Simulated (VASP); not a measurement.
# CsCdCl3 (Pm-3m) in VASP: single point with r2SCAN

Aim: the single point of CsCdCl3 with r2SCAN.

All numbers are computed with VASP 6.6.1; they aren't measurements. Logs are shortened: lines on timing, memory, paths and dates and some standing lists are left out, and cuts for length are marked.

## Step 1: The cell of the first run

It takes space group Pm-3m (No. 221, cubic). The conventional cell has a = 5.200 Å, b = 5.200 Å, c = 5.200 Å, α = 90.00°, β = 90.00°, γ = 90.00°. Cs (site symmetry m-3m) has 12 Cl at 3.68 Å and 8 Cd at 4.50 Å within 4.8 Å. Cd (site symmetry m-3m) has 6 Cl at 2.60 Å within 3.4 Å. Within 3.4 Å of Cl (site symmetry 4/mmm) lie 2 Cd at 2.60 Å.

## Step 2: Single point, r2SCAN

The input, POSCAR:

```
CsCdCl3
1.0
    5.2000000000      0.0000000000      0.0000000000
    0.0000000000      5.2000000000      0.0000000000
    0.0000000000      0.0000000000      5.2000000000
Cs Cd Cl
1 1 3
Direct
    0.0000000000      0.0000000000      0.0000000000
    0.5000000000      0.5000000000      0.5000000000
    0.0000000000      0.5000000000      0.5000000000
    0.5000000000      0.0000000000      0.5000000000
    0.5000000000      0.5000000000      0.0000000000
```

The input, INCAR.step1:

```
SYSTEM = CsCdCl3
ALGO = Normal
EDIFF = 1E-4
ENCUT = 520
GGA = PE
ISMEAR = 0
LASPH = .True.
LCHARG = .False.
LREAL = .False.
LWAVE = .True.
NBANDS = 29
NELM = 80
PREC = Accurate
SIGMA = 0.05
```

The input, INCAR.step2:

```
SYSTEM = CsCdCl3
ALGO = Normal
EDIFF = 1E-6
ENCUT = 520
ISIF = 2
ISMEAR = 0
ISTART = 1
LASPH = .True.
LCHARG = .True.
LELF = .True.
LMIXTAU = .True.
LREAL = .False.
LVHAR = .True.
LWAVE = .False.
METAGGA = R2SCAN
NBANDS = 29
NELM = 80
PREC = Accurate
SIGMA = 0.05
```

The input, KPOINTS:

```
k-points
0
Gamma
  6 6 6
  0 0 0
```

Potentials or basis: VASP PAW PBE potentials, release 64 (Cs_sv, Cd, Cl).

Started as:

```
$ cat potpaw_PBE.64/Cs_sv/POTCAR potpaw_PBE.64/Cd/POTCAR potpaw_PBE.64/Cl/POTCAR > POTCAR
$ cp INCAR.step1 INCAR
$ mpirun -np 1 vasp_std > vasp.out
$ cp INCAR.step2 INCAR
$ mpirun -np 1 vasp_std > vasp.out
```

OUTCAR:

```text
SYSTEM = CsCdCl3
   EDIFF = 1E-6
   ENCUT = 520
   ISIF = 2
   ISMEAR = 0
   ISTART = 1
   LASPH = .True.
   LREAL = .False.
   METAGGA = R2SCAN
   NELM = 80
   PREC = Accurate

 ion  position               nearest neighbor table
   1  0.000  0.000  0.000-
   2  0.500  0.500  0.500-   3 2.60   4 2.60   5 2.60   5 2.60   4 2.60   3 2.60
   3  0.000  0.500  0.500-   2 2.60   2 2.60
   4  0.500  0.000  0.500-   2 2.60   2 2.60
   5  0.500  0.500  0.000-   2 2.60   2 2.60

  LATTYP: Found a simple cubic cell.
 ALAT       =     5.2000000000

  Lattice vectors:

 A1 = (   5.2000000000,   0.0000000000,   0.0000000000)
 A2 = (   0.0000000000,   5.2000000000,   0.0000000000)
 A3 = (   0.0000000000,   0.0000000000,   5.2000000000)

Analysis of symmetry for initial positions (statically):
=====================================================================
 Subroutine PRICEL returns:
 Original cell was already a primitive cell.

 Routine SETGRP: Setting up the symmetry group for a
 simple cubic supercell.

 Subroutine GETGRP returns: Found 48 space group operations
 (whereof 48 operations were pure point group operations)
 out of a pool of 48 trial point group operations.

The static configuration has the point symmetry O_h .

Analysis of symmetry for dynamics (positions and initial velocities):
=====================================================================
 Subroutine PRICEL returns:
 Original cell was already a primitive cell.

 Routine SETGRP: Setting up the symmetry group for a
 simple cubic supercell.

 Subroutine GETGRP returns: Found 48 space group operations
 (whereof 48 operations were pure point group operations)
 out of a pool of 48 trial point group operations.

The dynamic configuration has the point symmetry O_h .

 Subroutine INISYM returns: Found 48 space group operations
 (whereof 48 operations are pure point group operations),
 and found     1 'primitive' translations

----------------------------------------------------------------------------------------

                                     Primitive cell

  volume of cell :     140.6080

  direct lattice vectors                    reciprocal lattice vectors
     5.200000000  0.000000000  0.000000000     0.192307692  0.000000000  0.000000000
     0.000000000  5.200000000  0.000000000     0.000000000  0.192307692  0.000000000
     0.000000000  0.000000000  5.200000000     0.000000000  0.000000000  0.192307692

  length of vectors
     5.200000000  5.200000000  5.200000000     0.192307692  0.192307692  0.192307692

  position of ions in fractional coordinates (direct lattice)
     0.000000000  0.000000000  0.000000000
     0.500000000  0.500000000  0.500000000
     0.000000000  0.500000000  0.500000000
     0.500000000  0.000000000  0.500000000
     0.500000000  0.500000000  0.000000000

  ion indices of the primitive-cell ions
   primitive index   ion index
                 1           1
                 2           2
                 3           3
                 4           4
                 5           5

----------------------------------------------------------------------------------------

 KPOINTS: k-points

Automatic generation of k-mesh.
 Grid dimensions read from file:
 generate k-points for:    6    6    6

 Generating k-lattice:

  Cartesian coordinates                     Fractional coordinates (reciprocal lattice)
     0.032051282  0.000000000  0.000000000     0.166666667  0.000000000  0.000000000
     0.000000000  0.032051282  0.000000000     0.000000000  0.166666667  0.000000000
     0.000000000  0.000000000  0.032051282     0.000000000  0.000000000  0.166666667

  Length of vectors
     0.032051282  0.032051282  0.032051282

  Shift w.r.t. Gamma in fractional coordinates (k-lattice)
     0.000000000  0.000000000  0.000000000

 Subroutine IBZKPT returns following result:
 ===========================================

 Found     20 irreducible k-points:

 Following reciprocal coordinates:
            Coordinates               Weight
  0.000000  0.000000  0.000000      1.000000
  0.166667  0.000000  0.000000      6.000000
  0.333333  0.000000  0.000000      6.000000
  0.500000  0.000000  0.000000      3.000000
  0.166667  0.166667  0.000000     12.000000
  0.333333  0.166667  0.000000     24.000000
[... 12 lines left out ...]
  0.500000  0.500000  0.333333      6.000000
  0.500000  0.500000  0.500000      1.000000
   k-points           NKPTS =     20   k-points in BZ     NKDIM =     20   number of bands    NBANDS=     29
   number of dos      NEDOS =    301   number of ions     NIONS =      5
   total plane-waves  NPLWV =  64000
   dimension x,y,z NGX =    40 NGY =   40 NGZ =   40
   dimension x,y,z NGXF=    80 NGYF=   80 NGZF=   80
   ions per type =               1   1   3
   NGX,Y,Z   is equivalent  to a cutoff of  12.79, 12.79, 12.79 a.u.
   NGXF,Y,Z  is equivalent  to a cutoff of  25.58, 25.58, 25.58 a.u.
 SYSTEM =  CsCdCl3
   PREC   = accura    normal or accurate (medium, high low for compatibility)
   ISTART =      1    job   : 0-new  1-cont  2-samecut
   ICHARG =      0    charge: 1-file 2-atom 10-const
   ISPIN  =      1    spin polarized calculation?
   LNONCOLLINEAR =      F non collinear calculations
   LSORBIT =      F    spin-orbit coupling
   LASPH  =      T    aspherical Exc in radial PAW
   ENCUT  =  520.0 eV  38.22 Ry    6.18 a.u.   9.67  9.67  9.67*2*pi/ulx,y,z
   NELM   =     80;   NELMIN=  2; NELMDL=  0     # of ELM steps
   EDIFF  = 0.1E-05   stopping-criterion for ELM
   LREAL  =      F    real-space projection
   EDIFFG = 0.1E-04   stopping-criterion for IOM
   NSW    =      0    number of steps for IOM
   IBRION =     -1    ionic relax: 0-MD 1-quasi-New 2-CG
   NFREE  =      0    steps in history (QN), initial steepest desc. (CG)
   ISIF   =      2    stress and relaxation
   ISYM   =      2    0-nonsym 1-usesym 2-fastsym
   POTIM  = 0.5000    time-step for ionic-motion
   TEBEG  =    0.0;   TEEND  =   0.0 temperature during run
   PSTRESS=    0.0 pullay stress
   NELECT =      42.0000    total number of electrons
   NUPDOWN=      -1.0000    fix difference up-down
   EMIN   =  10.00;   EMAX   =-10.00  energy-range for DOS
   EFERMI =   0.00;   METHOD = LEGACY
   ISMEAR =     0;   SIGMA  =   0.05  broadening in eV -4-tet -1-fermi 0-gaus
   EFERMI_NEDOS =   21; number of points for ismear=-14 and -15
   IALGO  =     38    algorithm
   IMIX   =      4    mixing-type and parameters
     AMIX     =   0.40;   BMIX     =  1.00
     AMIX_MAG =   1.60;   BMIX_MAG =  1.00
  volume/ion in A,a.u.               =      28.12       189.77
  Fermi-wavevector in a.u.,A,eV,Ry     =   1.094346  2.068014 16.294239  1.197593
  Thomas-Fermi vector in A             =   2.230649
   LORBIT       =      0    0 simple, 1 ext, 2 COOP (PROOUT), +10 PAW based schemes
   METAGGA = R2SCAN    functional components
   LHFCALC =     F    Hartree Fock is set to
   AEXX    =    0.0000 exact exchange contribution
   IVDW    =     0    specifies the selected vdW correction
   LEPSILON=     F    determine dielectric tensor
   LRPA    =     F    only Hartree local field effects (RPA)
 non-spin polarized calculation
 Gauss-broadening in eV      SIGMA  =   0.05
  energy-cutoff  :      520.00
  volume of cell :      140.61
 maximum number of plane-waves:      3840
 NGX is ok and might be reduce to    40
   NGX = 19   NGY = 19   NGZ = 19

 number of electron      42.0000002 magnetization

 Free energy of the ion-electron system (eV)
  ---------------------------------------------------
  ext. energy  EPLUGINS =         0.00000000
  ---------------------------------------------------
  free energy    TOTEN  =       -72.07722278 eV

  energy without entropy =      -72.07722278  energy(sigma->0) =      -72.07722278

 E-fermi :  -0.0169     XC(G=0):  -9.1772

 val. band max:       -0.3054936368   @ k =   0.5000   0.5000   0.5000
 cond. band min:       2.2153393733   @ k =   0.0000   0.0000   0.0000
 fundamental gap:      2.5208330101
 Fermi energy:        -0.0168513528

 k-point     1 :       0.0000    0.0000    0.0000
  band No.  band energies     occupation
      1     -19.7678      2.00000
      2     -14.5038      2.00000
      3     -13.9681      2.00000
      4     -13.9681      2.00000
      5      -6.9355      2.00000
      6      -6.9355      2.00000
[... 21 lines left out ...]
     28       7.7038      0.00000
     29      11.6432      0.00000

 k-point     2 :       0.1667    0.0000    0.0000
  band No.  band energies     occupation
      1     -19.7652      2.00000
      2     -14.4721      2.00000
      3     -13.9803      2.00000
      4     -13.9667      2.00000
      5      -6.9525      2.00000
      6      -6.9525      2.00000
[... 21 lines left out ...]
     28       7.9884      0.00000
     29      11.1446      0.00000

 k-point     3 :       0.3333    0.0000    0.0000
  band No.  band energies     occupation
      1     -19.7599      2.00000
      2     -14.4046      2.00000
      3     -14.0071      2.00000
      4     -13.9638      2.00000
      5      -7.2476      2.00000
      6      -6.9838      2.00000
[... 21 lines left out ...]
     28       8.7139      0.00000
     29      10.1031      0.00000

 k-point     4 :       0.5000    0.0000    0.0000
  band No.  band energies     occupation
      1     -19.7573      2.00000
      2     -14.3680      2.00000
      3     -14.0225      2.00000
      4     -13.9624      2.00000
      5      -7.4139      2.00000
      6      -6.9984      2.00000
[... 21 lines left out ...]
     28       9.2776      0.00000
     29       9.2776      0.00000

 k-point     5 :       0.1667    0.1667    0.0000
  band No.  band energies     occupation
      1     -19.7627      2.00000
      2     -14.4388      2.00000
      3     -13.9851      2.00000
      4     -13.9721      2.00000
      5      -6.9667      2.00000
      6      -6.9569      2.00000
[... 21 lines left out ...]
     28       8.2861      0.00000
     29      10.7034      0.00000
[... 382 lines left out ...]
     28       8.9186      0.00000
     29       9.8607      0.00000

 k-point    18 :       0.5000    0.3333    0.3333
  band No.  band energies     occupation
      1     -19.7469      2.00000
      2     -14.1132      2.00000
      3     -14.0261      2.00000
      4     -14.0060      2.00000
      5      -7.5038      2.00000
      6      -7.3764      2.00000
[... 21 lines left out ...]
     28       9.2234      0.00000
     29       9.6717      0.00000

 k-point    19 :       0.5000    0.5000    0.3333
  band No.  band energies     occupation
      1     -19.7453      2.00000
      2     -14.0565      2.00000
      3     -14.0241      2.00000
      4     -14.0241      2.00000
      5      -7.5524      2.00000
      6      -7.4449      2.00000
[... 21 lines left out ...]
     28       9.2011      0.00000
     29       9.3102      0.00000

 k-point    20 :       0.5000    0.5000    0.5000
  band No.  band energies     occupation
      1     -19.7440      2.00000
      2     -14.0203      2.00000
      3     -14.0203      2.00000
      4     -14.0203      2.00000
      5      -7.5521      2.00000
      6      -7.5521      2.00000
[... 21 lines left out ...]
     28       9.1253      0.00000
     29       9.1253      0.00000

------------------------ aborting loop because EDIFF is reached ----------------------------------------

  FORCE on cell =-STRESS in cart. coord.  units (eV):
  Direction    XX          YY          ZZ          XY          YZ          ZX
  --------------------------------------------------------------------------------------
  -------------------------------------------------------------------------------------
  Total        1.2606620      1.2606620      1.2606620      0.0000000      0.0000000      0.0000000
  in kB       14.3647872     14.3647872     14.3647872      0.0000000      0.0000000      0.0000000
  external PRESSURE =      14.3647872 kB  Pullay stress =       0.0000000 kB

 VOLUME and BASIS-vectors are now :
 -----------------------------------------------------------------------------
  energy-cutoff  :      520.00
  volume of cell :      140.61
      direct lattice vectors                 reciprocal lattice vectors
     5.200000000  0.000000000  0.000000000     0.192307692  0.000000000  0.000000000
     0.000000000  5.200000000  0.000000000     0.000000000  0.192307692  0.000000000
     0.000000000  0.000000000  5.200000000     0.000000000  0.000000000  0.192307692

 POSITION                                       TOTAL-FORCE (eV/Angst)
 -----------------------------------------------------------------------------------
      0.00000      0.00000      0.00000         0.000000      0.000000      0.000000
      2.60000      2.60000      2.60000         0.000000      0.000000      0.000000
      0.00000      2.60000      2.60000         0.000000      0.000000      0.000000
      2.60000      0.00000      2.60000         0.000000      0.000000      0.000000
      2.60000      2.60000      0.00000         0.000000      0.000000      0.000000
 -----------------------------------------------------------------------------------
    total drift:                                0.000000      0.000000     -0.000000

  FREE ENERGIE OF THE ION-ELECTRON SYSTEM (eV)
  ---------------------------------------------------
  free  energy   TOTEN  =       -72.0772227796 eV

  energy  without entropy=      -72.0772227796  energy(sigma->0) =      -72.07722278
```

Run time: 5.5 min. Hardware: 1 thread of Intel Xeon Platinum 8488C (Sapphire Rapids), shared host; peak memory 0.3 GiB.

What came out:

- Free energy: -72.0772 eV
- Pressure: 1.4 GPa
- Band gap on the k mesh: 2.52 eV, indirect (least direct gap 3.12 eV)

Caveat: the PAW data sets were made with another functional, which shifts forces and pressure a little; spin-orbit coupling is left out, which moves the levels of the heavy elements. r2SCAN opens gaps a little over a GGA but as a rule still falls short of measured ones.
